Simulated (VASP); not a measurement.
# GaN: structure and properties in VASP, part 2 of 4

What structure does GaN take at this level, and what are its properties? The start is a computed cell from the Materials Project.

VASP 6.6.1; AM05; plane waves and PAW (Ga_d, N).

So far. Step 3 (Relaxing cell and atoms (AM05)): It ends with forces that vanish by symmetry and a pressure of 0.03 GPa. The relaxed cell has a = 4.493 Å (conventional setting).

### Step 4. Density, ELF and potential (AM05)

A single point on the relaxed cell gives a clean self-consistent state, with density, ELF and potential written out.

INCAR reads:

```
SYSTEM = GaN
PREC = Accurate
ENCUT = 520
EDIFF = 1E-06
NELM = 100
ISMEAR = 0
SIGMA = 0.05
LREAL = .FALSE.
ALGO = Normal
GGA = AM
NBANDS = 15
LORBIT = 11
LWAVE = .FALSE.
LCHARG = .TRUE.
ISIF = 2
LELF = .TRUE.
LVHAR = .TRUE.
```

POSCAR reads:

```
GaN
1.0
    0.0000000000      2.2464751478      2.2464751478
    2.2464751478      0.0000000000      2.2464751478
    2.2464751478      2.2464751478      0.0000000000
Ga N
1 1
Direct
    0.0000000000      0.0000000000      0.0000000000
    0.7500000000      0.7500000000      0.7500000000
```

KPOINTS reads:

```
Automatic mesh
0
Gamma
10 10 10
0 0 0
```

The projector-augmented-wave data sets are Ga_d and N (PBE family, release 64).

On the command line:

```console
$ mpirun -np 2 vasp_std
```

The log of the run:

```text
[banner, memory and clock lines left out]
running    2 mpi-ranks, on    1 nodes
 distrk:  each k-point on    2 cores,    1 groups
 distr:  one band on    1 cores,    2 groups

 POSCAR found type information on POSCAR GaN
 POSCAR found :  2 types and       2 ions
 [... a notice as in an earlier step ...]

 LDA part: xc-table for (Slater+PW92), standard interpolation
|                                                                             |
|           W    W    AA    RRRRR   N    N  II  N    N   GGGG   !!!           |
|           W    W   A  A   R    R  NN   N  II  NN   N  G    G  !!!           |
|           W    W  A    A  R    R  N N  N  II  N N  N  G       !!!           |
|           W WW W  AAAAAA  RRRRR   N  N N  II  N  N N  G  GGG   !            |
|           WW  WW  A    A  R   R   N   NN  II  N   NN  G    G                |
|           W    W  A    A  R    R  N    N  II  N    N   GGGG   !!!           |
|                                                                             |
|     The number of bands has been changed from the values supplied in        |
|     The orbitals not found in the WAVECAR file will be initialized with     |
|     random numbers, which is usually adequate. For correlated               |
|     calculations, however, you should redo the groundstate calculation.     |
|     I found NBANDS = 15. Now, NBANDS = 16.                                  |
|                                                                             |

 POSCAR, INCAR and KPOINTS ok, starting setup
 FFT: planning ... GRIDC
 FFT: planning ... GRID_SOFT
 FFT: planning ... GRID
 WAVECAR not read
 entering main loop
       N       E                     dE             d eps       ncg     rms          rms(c)
DAV:   1     0.836654026498E+02    0.83665E+02   -0.93300E+03  1712   0.205E+03
DAV:   2    -0.862401580118E+01   -0.92289E+02   -0.85556E+02  1760   0.331E+02
DAV:   3    -0.143835238667E+02   -0.57595E+01   -0.57393E+01  1720   0.709E+01
DAV:   4    -0.144493062989E+02   -0.65782E-01   -0.65777E-01  1904   0.810E+00
DAV:   5    -0.144502322415E+02   -0.92594E-03   -0.92593E-03  1792   0.858E-01    0.720E+00
DAV:   6    -0.126998393630E+02    0.17504E+01   -0.41443E+00  2280   0.387E+01    0.272E+00
DAV:   7    -0.126953999755E+02    0.44394E-02   -0.27321E-01  1600   0.568E+00    0.175E+00
DAV:   8    -0.126846644960E+02    0.10735E-01   -0.51265E-02  1704   0.266E+00    0.707E-01
DAV:   9    -0.126812995119E+02    0.33650E-02   -0.11823E-02  2240   0.237E+00    0.179E-01
DAV:  10    -0.126815754221E+02   -0.27591E-03   -0.14151E-03  1688   0.547E-01    0.102E-01
DAV:  11    -0.126815235736E+02    0.51849E-04   -0.16631E-04  2160   0.203E-01    0.751E-03
DAV:  12    -0.126815275244E+02   -0.39508E-05   -0.19872E-05  1688   0.456E-02    0.542E-03
DAV:  13    -0.126815274551E+02    0.69249E-07   -0.53592E-07  1392   0.181E-02
   1 F= -.12681527E+02 E0= -.12681527E+02  d E =-.508343E-22
```

It took 6.8 s on 2 MPI ranks of Intel Xeon Platinum 8259CL at 2.50GHz (Skylake/Cascade Lake), shared host; peak memory 0.24 GiB.

OUTCAR, selected parts (step 4):

```text
  LATTYP: Found a face centered cubic cell.
 ALAT       =     4.4929502956

The static configuration has the point symmetry T_d .

 Found     47 irreducible k-points:

   k-points           NKPTS =     47   k-points in BZ     NKDIM =     47   number of bands    NBANDS=     16

   ENCUT  =  520.0 eV  38.22 Ry    6.18 a.u.   5.91  5.91  5.91*2*pi/ulx,y,z

   NELECT =      18.0000    total number of electrons

 E-fermi :   5.6191

 k-point     1 :       0.0000    0.0000    0.0000
  band No.  band energies     occupation
    ...
      5      -7.8235      2.00000
      6      -7.8235      2.00000
      7       5.2952      2.00000
      8       5.2952      2.00000
      9       5.2952      2.00000
     10       7.1293      0.00000
     11      15.5791      0.00000
     12      15.5791      0.00000
     13      15.5791      0.00000
     14      22.9213      0.00000
    ...

 k-point     2 :       0.1000    0.0000    0.0000
  band No.  band energies     occupation
    ...
      5      -7.8248      2.00000
      6      -7.8248      2.00000
      7       4.2075      2.00000
      8       5.1861      2.00000
      9       5.1861      2.00000
     10       7.9654      0.00000
     11      15.0855      0.00000
     12      15.7467      0.00000
     13      15.7467      0.00000
     14      22.8309      0.00000
    ...

  Total        0.0112509      0.0112509      0.0112509      0.0000000     -0.0000000      0.0000000
  in kB        0.7949931      0.7949931      0.7949931      0.0000000     -0.0000000      0.0000000
  external PRESSURE =       0.7949931 kB  Pullay stress =       0.0000000 kB

 POSITION                                       TOTAL-FORCE (eV/Angst)
 -----------------------------------------------------------------------------------
      0.00000      0.00000      0.00000        -0.000000     -0.000000     -0.000000
      3.36971      3.36971      3.36971         0.000000      0.000000      0.000000
 -----------------------------------------------------------------------------------
    total drift:                               -0.000001     -0.000001     -0.000002

  FREE ENERGIE OF THE ION-ELECTRON SYSTEM (eV)
  ---------------------------------------------------
  free  energy   TOTEN  =       -12.6815274551 eV

  energy  without entropy=      -12.6815274551  energy(sigma->0) =      -12.68152746

 total charge
# of ion       s       p       d       tot
------------------------------------------
    1        0.795   0.919  10.186  11.900
    2        1.217   2.513   0.000   3.730
--------------------------------------------------
tot          2.011   3.432  10.186  15.630

[... 5 parts as in an earlier step ...]

[... 5 further parts left out ...]
```

Numbers from this step:

- SCF cycles: 13
- bands: 16
- Fermi energy: 5.619 eV
- pressure: 0.07950 GPa

Valence electrons inside each PAW sphere by angular momentum. Sphere charges, by row:

```tsv
atom	s (e)	p (e)	d (e)	tot (e)
Ga1	0.795	0.919	10.19	11.9
N2	1.217	2.513	0	3.73
```

Valence density in the ac plane of a cell with a along [110], b along [-110] and c along [001] of the cube at fractional y = 0.000, with atoms of Ga and N within 0.2 Å of it. It is the smooth field of the valence electrons, not physical close to the nuclei.

Values in e/Å³, 7 rows by 16 columns, each cell a mean:
```
 8  3  0  0  0  0  1  6  8  3  0  0  0  0  1  6
 0  0  0  0  0  0  0  0  0  0  0  0  0  0  0  0
 0  0  0  0  0  0  0  0  0  0  0  0  0  0  0  0
 0  0  0  0  0  0  0  0  0  0  0  0  0  0  0  0
 0  0  1  2  3  1  0  0  0  0  1  2  3  1  0  0
 1  1  1  3  3  2  1  1  1  1  1  3  3  2  1  1
11  5  1  1  1  1  2  9 11  5  1  1  1  1  2  9
```
Columns run along a (6.4 Å), rows up along c (4.5 Å), edges of the conventional cell, whose origin can differ from the input's. Atoms in or near the plane, at fractional coordinates: Ga at (0.50, 0.00), Ga at (0.00, 0.00), N at (0.75, 0.25), N at (0.25, 0.25).

ELF in the ac plane of a cell with a along [110], b along [-110] and c along [001] of the cube at fractional y = 0.000, with atoms of Ga and N within 0.2 Å of it. It is the smooth field of the valence electrons, not physical close to the nuclei.

Ten even steps from '0' (0.02) to '9' (0.80), each cell a mean:
```
012222220012222220
122100122122100122
221000112221000112
100000001100000001
000011000000011000
001343200001343200
014788620014788620
037999851037999851
149846972149846972
248968963248968963
136999741136999741
013576420013576420
```
Columns run along a (6.4 Å), rows up along c (4.5 Å), edges of the conventional cell, whose origin can differ from the input's. Atoms in or near the plane, at fractional coordinates: Ga at (0.50, 0.00), Ga at (0.00, 0.00), N at (0.75, 0.25), N at (0.25, 0.25).

Electrostatic potential energy in the ac plane of a cell with a along [110], b along [-110] and c along [001] of the cube at fractional y = 0.000, with atoms of Ga and N within 0.2 Å of it. With pseudopotentials it is smooth inside the atoms' cores, unlike the true potential.

Ten even steps from '_' (-49 eV) to '@' (4 eV), each cell a mean:
```
__::++%%@@@@##--____::++%%@@@@##--__
--++##@@@@@@%%**==--++##@@@@@@%%**==
##%%@@@@@@@@@@%%%%##%%@@@@@@@@@@%%%%
@@@@@@@@@@@@@@@@@@@@@@@@@@@@@@@@@@@@
@@@@@@@@@@@@@@@@@@@@@@@@@@@@@@@@@@@@
@@@@@@@@@@@@@@@@@@@@@@@@@@@@@@@@@@@@
@@@@@@@@%%@@@@@@@@@@@@@@@@%%@@@@@@@@
@@@@@@**::==%%@@@@@@@@@@**::==%%@@@@
@@@@%%::..__++@@@@@@@@%%::..__++@@@@
**##%%--__..**%%****##%%--__..**%%**
..--**##****%%++::..--**##****%%++::
__..++%%@@@@##--____..++%%@@@@##--__
```
Columns run along a (6.4 Å; values clipped at the 3rd and 97th percentile), rows up along c (4.5 Å), edges of the conventional cell, whose origin can differ from the input's. Atoms in or near the plane, at fractional coordinates: Ga at (0.50, 0.00), Ga at (0.00, 0.00), N at (0.75, 0.25), N at (0.25, 0.25).

In this run the pressure is 0.08 GPa, small enough to go on.

### Step 5. Bands along the symmetry lines (AM05)

Levels along the symmetry lines show where the bands peak and cross; KPOINTS_OPT computes them in the converged potential.

INCAR reads:

```
SYSTEM = GaN
PREC = Accurate
ENCUT = 520
EDIFF = 1E-06
NELM = 100
ISMEAR = 0
SIGMA = 0.05
LREAL = .FALSE.
ALGO = Normal
GGA = AM
NBANDS = 21
LORBIT = 11
LWAVE = .FALSE.
LCHARG = .FALSE.
KPAR = 2
```

POSCAR is that of step 4.

KPOINTS is that of step 4.

KPOINTS_OPT reads:

```
Line mode
16
Line-mode
Reciprocal
  0.00000000   0.00000000   0.00000000 GAMMA
  0.50000000   0.00000000   0.50000000 X

  0.50000000   0.00000000   0.50000000 X
  0.50000000   0.25000000   0.75000000 W

  0.50000000   0.25000000   0.75000000 W
  0.37500000   0.37500000   0.75000000 K

  0.37500000   0.37500000   0.75000000 K
  0.00000000   0.00000000   0.00000000 GAMMA

  0.00000000   0.00000000   0.00000000 GAMMA
  0.50000000   0.50000000   0.50000000 L

  0.50000000   0.50000000   0.50000000 L
  0.62500000   0.25000000   0.62500000 U

  0.62500000   0.25000000   0.62500000 U
  0.50000000   0.25000000   0.75000000 W

  0.50000000   0.25000000   0.75000000 W
  0.50000000   0.50000000   0.50000000 L

  0.50000000   0.50000000   0.50000000 L
  0.37500000   0.37500000   0.75000000 K

  0.62500000   0.25000000   0.62500000 U
  0.50000000   0.00000000   0.50000000 X
```

On the command line:

```console
$ mpirun -np 2 vasp_std
```

The log of the run:

```text
[... set-up lines as in an earlier step ...]
 entering main loop
       N       E                     dE             d eps       ncg     rms          rms(c)
DAV:   1     0.999926470996E+02    0.99993E+02   -0.84806E+03  2408   0.154E+03
DAV:   2    -0.518979001867E+01   -0.10518E+03   -0.95555E+02  2037   0.322E+02
DAV:   3    -0.143284404896E+02   -0.91387E+01   -0.90493E+01  2281   0.693E+01
DAV:   4    -0.144492633767E+02   -0.12082E+00   -0.12078E+00  2239   0.839E+00
DAV:   5    -0.144502429484E+02   -0.97957E-03   -0.97953E-03  2297   0.742E-01    0.720E+00
DAV:   6    -0.127009696353E+02    0.17493E+01   -0.28175E+00  3110   0.295E+01    0.273E+00
DAV:   7    -0.126958673915E+02    0.51022E-02   -0.25757E-01  2189   0.431E+00    0.175E+00
DAV:   8    -0.126845366103E+02    0.11331E-01   -0.44985E-02  2325   0.177E+00    0.717E-01
DAV:   9    -0.126812166565E+02    0.33200E-02   -0.68117E-03  2532   0.148E+00    0.202E-01
DAV:  10    -0.126815547894E+02   -0.33813E-03   -0.11415E-03  2194   0.267E-01    0.184E-01
DAV:  11    -0.126815278860E+02    0.26903E-04   -0.43287E-05  2587   0.637E-02    0.426E-02
DAV:  12    -0.126815283057E+02   -0.41974E-06   -0.33994E-06  2255   0.183E-02
   1 F= -.12681528E+02 E0= -.12681528E+02  d E =-.543525E-19
 Start KPOINTS_OPT (optional k-point list driver)
k-point batch [1-47\160]
       N       E                     dE             ncg
DAV:   1     0.160540292449E+04   -0.30778E+05     2365
DAV:   2    -0.353289722108E+04   -0.51383E+04     2031
DAV:   3    -0.397706469037E+04   -0.44417E+03     2319
DAV:   4    -0.398303653687E+04   -0.59718E+01     2290
DAV:   5    -0.398308168913E+04   -0.45152E-01     2362
DAV:   6    -0.398308270623E+04   -0.10171E-02     2351
DAV:   7    -0.398308274152E+04   -0.35288E-04     2414
DAV:   8    -0.398308274258E+04   -0.10608E-05     1860
DAV:   9    -0.398308274270E+04   -0.11906E-06     1506
[...]
k-point batch [142-160\160]
       N       E                     dE             ncg
DAV:   2     0.205357338388E+05   -0.20643E+04      822
DAV:   3     0.203560640862E+05   -0.17967E+03      980
DAV:   4     0.203536754508E+05   -0.23886E+01      936
DAV:   5     0.203536575528E+05   -0.17898E-01      908
DAV:   6     0.203536570528E+05   -0.49998E-03      983
DAV:   7     0.203536570339E+05   -0.18909E-04      995
DAV:   8     0.203536570333E+05   -0.57212E-06      792
```

Run time: 18 s. Hardware: 2 MPI ranks; peak memory 0.3 GiB.

OUTCAR, selected parts (step 5):

```text
   k-points           NKPTS =     47   k-points in BZ     NKDIM =     47   number of bands    NBANDS=     21

   NELECT =      18.0000    total number of electrons

 E-fermi :   5.5900

 k-point     1 :       0.0000    0.0000    0.0000
  band No.  band energies     occupation
    ...
      5      -7.8225      2.00000
      6      -7.8225      2.00000
      7       5.2943      2.00000
      8       5.2943      2.00000
      9       5.2943      2.00000
     10       7.1288      0.00000
     11      15.5795      0.00000
     12      15.5795      0.00000
     13      15.5795      0.00000
     14      22.9219      0.00000
    ...

  Total       -0.0255733     -0.0255733     -0.0255733      0.0000000     -0.0000000      0.0000000
  in kB       -1.8070168     -1.8070168     -1.8070168      0.0000000     -0.0000000      0.0000000
  external PRESSURE =      -1.8070168 kB  Pullay stress =       0.0000000 kB

 POSITION                                       TOTAL-FORCE (eV/Angst)
 -----------------------------------------------------------------------------------
      0.00000      0.00000      0.00000         0.000000      0.000000      0.000000
      3.36971      3.36971      3.36971        -0.000000     -0.000000     -0.000000
 -----------------------------------------------------------------------------------
    total drift:                               -0.000002     -0.000002     -0.000002

  FREE ENERGIE OF THE ION-ELECTRON SYSTEM (eV)
  ---------------------------------------------------
  free  energy   TOTEN  =       -12.6815283057 eV

  energy  without entropy=      -12.6815283057  energy(sigma->0) =      -12.68152831

[... 7 parts as in an earlier step ...]

[... 9 further parts left out ...]
```

Spin-orbit coupling is off here; it would split degenerate levels.

Numbers from this step:

```
SCF cycles                        : 12
bands                             : 21
Fermi energy                      : 5.59 eV
pressure                          : -0.1807 GPa
least gap on mesh and path        : 1.834 eV
least direct gap on mesh and path : 1.834 eV
```

The electronic bands at the labelled points (eV, zero at the valence-band top; v1 is the highest filled band, c1 the lowest empty one):

```tsv
point	v3	v2	v1	c1	c2
Γ	0.00	0.00	0.00	1.83	10.28
0.47 of the way	-3.16	-1.38	-1.38	4.55	7.56
X	-6.20	-2.76	-2.76	3.29	6.66
0.47 of the way	-6.04	-3.23	-3.19	4.39	7.41
W	-5.77	-3.77	-3.73	6.18	8.47
0.53 of the way	-5.88	-4.21	-2.77	5.53	8.08
K	-5.95	-4.34	-2.22	4.95	7.92
0.47 of the way	-4.48	-2.41	-0.63	5.55	8.36
Γ	0.00	0.00	0.00	1.83	10.28
0.47 of the way	-3.56	-0.48	-0.48	4.02	8.84
L	-7.15	-0.99	-0.99	4.70	8.73
0.53 of the way	-6.60	-2.95	-1.53	6.07	7.41
U	-5.95	-4.34	-2.22	4.95	7.92
0.53 of the way	-5.86	-4.17	-2.91	5.66	8.13
W	-5.77	-3.77	-3.73	6.18	8.47
0.47 of the way	-6.44	-3.22	-1.92	6.77	6.97
L	-7.15	-0.99	-0.99	4.70	8.73
0.53 of the way	-6.60	-2.95	-1.53	6.07	7.41
K	-5.95	-4.34	-2.22	4.95	7.92
jump to U	-5.95	-4.34	-2.22	4.95	7.92
0.47 of the way	-6.10	-3.49	-2.60	3.95	7.19
X	-6.20	-2.76	-2.76	3.29	6.66
```

Of the projections kept (Ga, N), the largest for each band there; the rest of the weight can lie on other orbitals:

```tsv
point	v3	v2	v1	c1	c2
Γ	N 0.77	N 0.77	N 0.77	N 0.58	Ga 0.99
X	Ga 0.62	N 0.65	N 0.65	Ga 0.82	Ga 0.83
W	Ga 0.61	N 0.60	N 0.58	N 0.54	Ga 0.51
K	Ga 0.61	N 0.57	N 0.67	Ga 0.75	Ga 0.52
Γ	N 0.77	N 0.77	N 0.77	N 0.58	Ga 0.99
L	Ga 0.59	N 0.72	N 0.72	Ga 0.69	N 0.77
```

The electronic bands as a text plot (rows in eV, shown from -7.2 to 6.7 only):

```
    6.4 |        +    +     +                     ++++
    5.8 |            + +  +  +              ++   +    +   +++
    5.2 |           +   ++                 +  +++      + +   +
    4.6 |    ++               +        ++++             +     +
    4.1 |   +  +   +           +      +                        +
    3.5 |  +    +++                  +                          +
    2.9 | +                     +   +
    2.3 |                          +
    1.8 |+                       ++
    1.2 |
    0.6 |
    0.0 |*                     ******
   -0.5 | **                 ** *  * ***
   -1.1 | * *              **  **       ****          *****
   -1.7 |  * **           *   *     *      ***       * *  ***
   -2.3 |      *        **   *                **    * *      **
   -2.8 |   *   ****   *       *     *      *   *  * *     *   **
   -3.4 |    *     ****     * *              *   *             *
   -4.0 |     *      ***   *          *         *****       * *
   -4.6 |               ***  *                **             *
   -5.1 |      *            *          *
   -5.7 |       *   ********                  ******         **
   -6.3 |        ***                    *    *      *       *  **
   -6.9 |                                ****        *******
         Γ       X    W  K        Γ      L     U  W     L   K|U X
```

The path finds the gap of the mesh within 0.02 eV, so the mesh comes close to both band edges.

[end of part 2 of 4]

[Lines on the potential files, build, host, timing and source positions are cut from VASP's logs without a mark.]

[Logs are printed without paths, hosts, clocks, repeated set-up lines and the standing remarks that a program may print on its own settings, such as how far it seeks lower states.]

[Hosts, paths, dates, database ids (printed as entryN), source tags and the programs' standing remarks are cut or masked in the printed files.]

[A measured line is paired with the nearest computed mode of its activity, which favours agreement.]

[In band tables of VASP the shares of atoms and orbitals are scaled to a sum of 1 inside the atoms' spheres.]
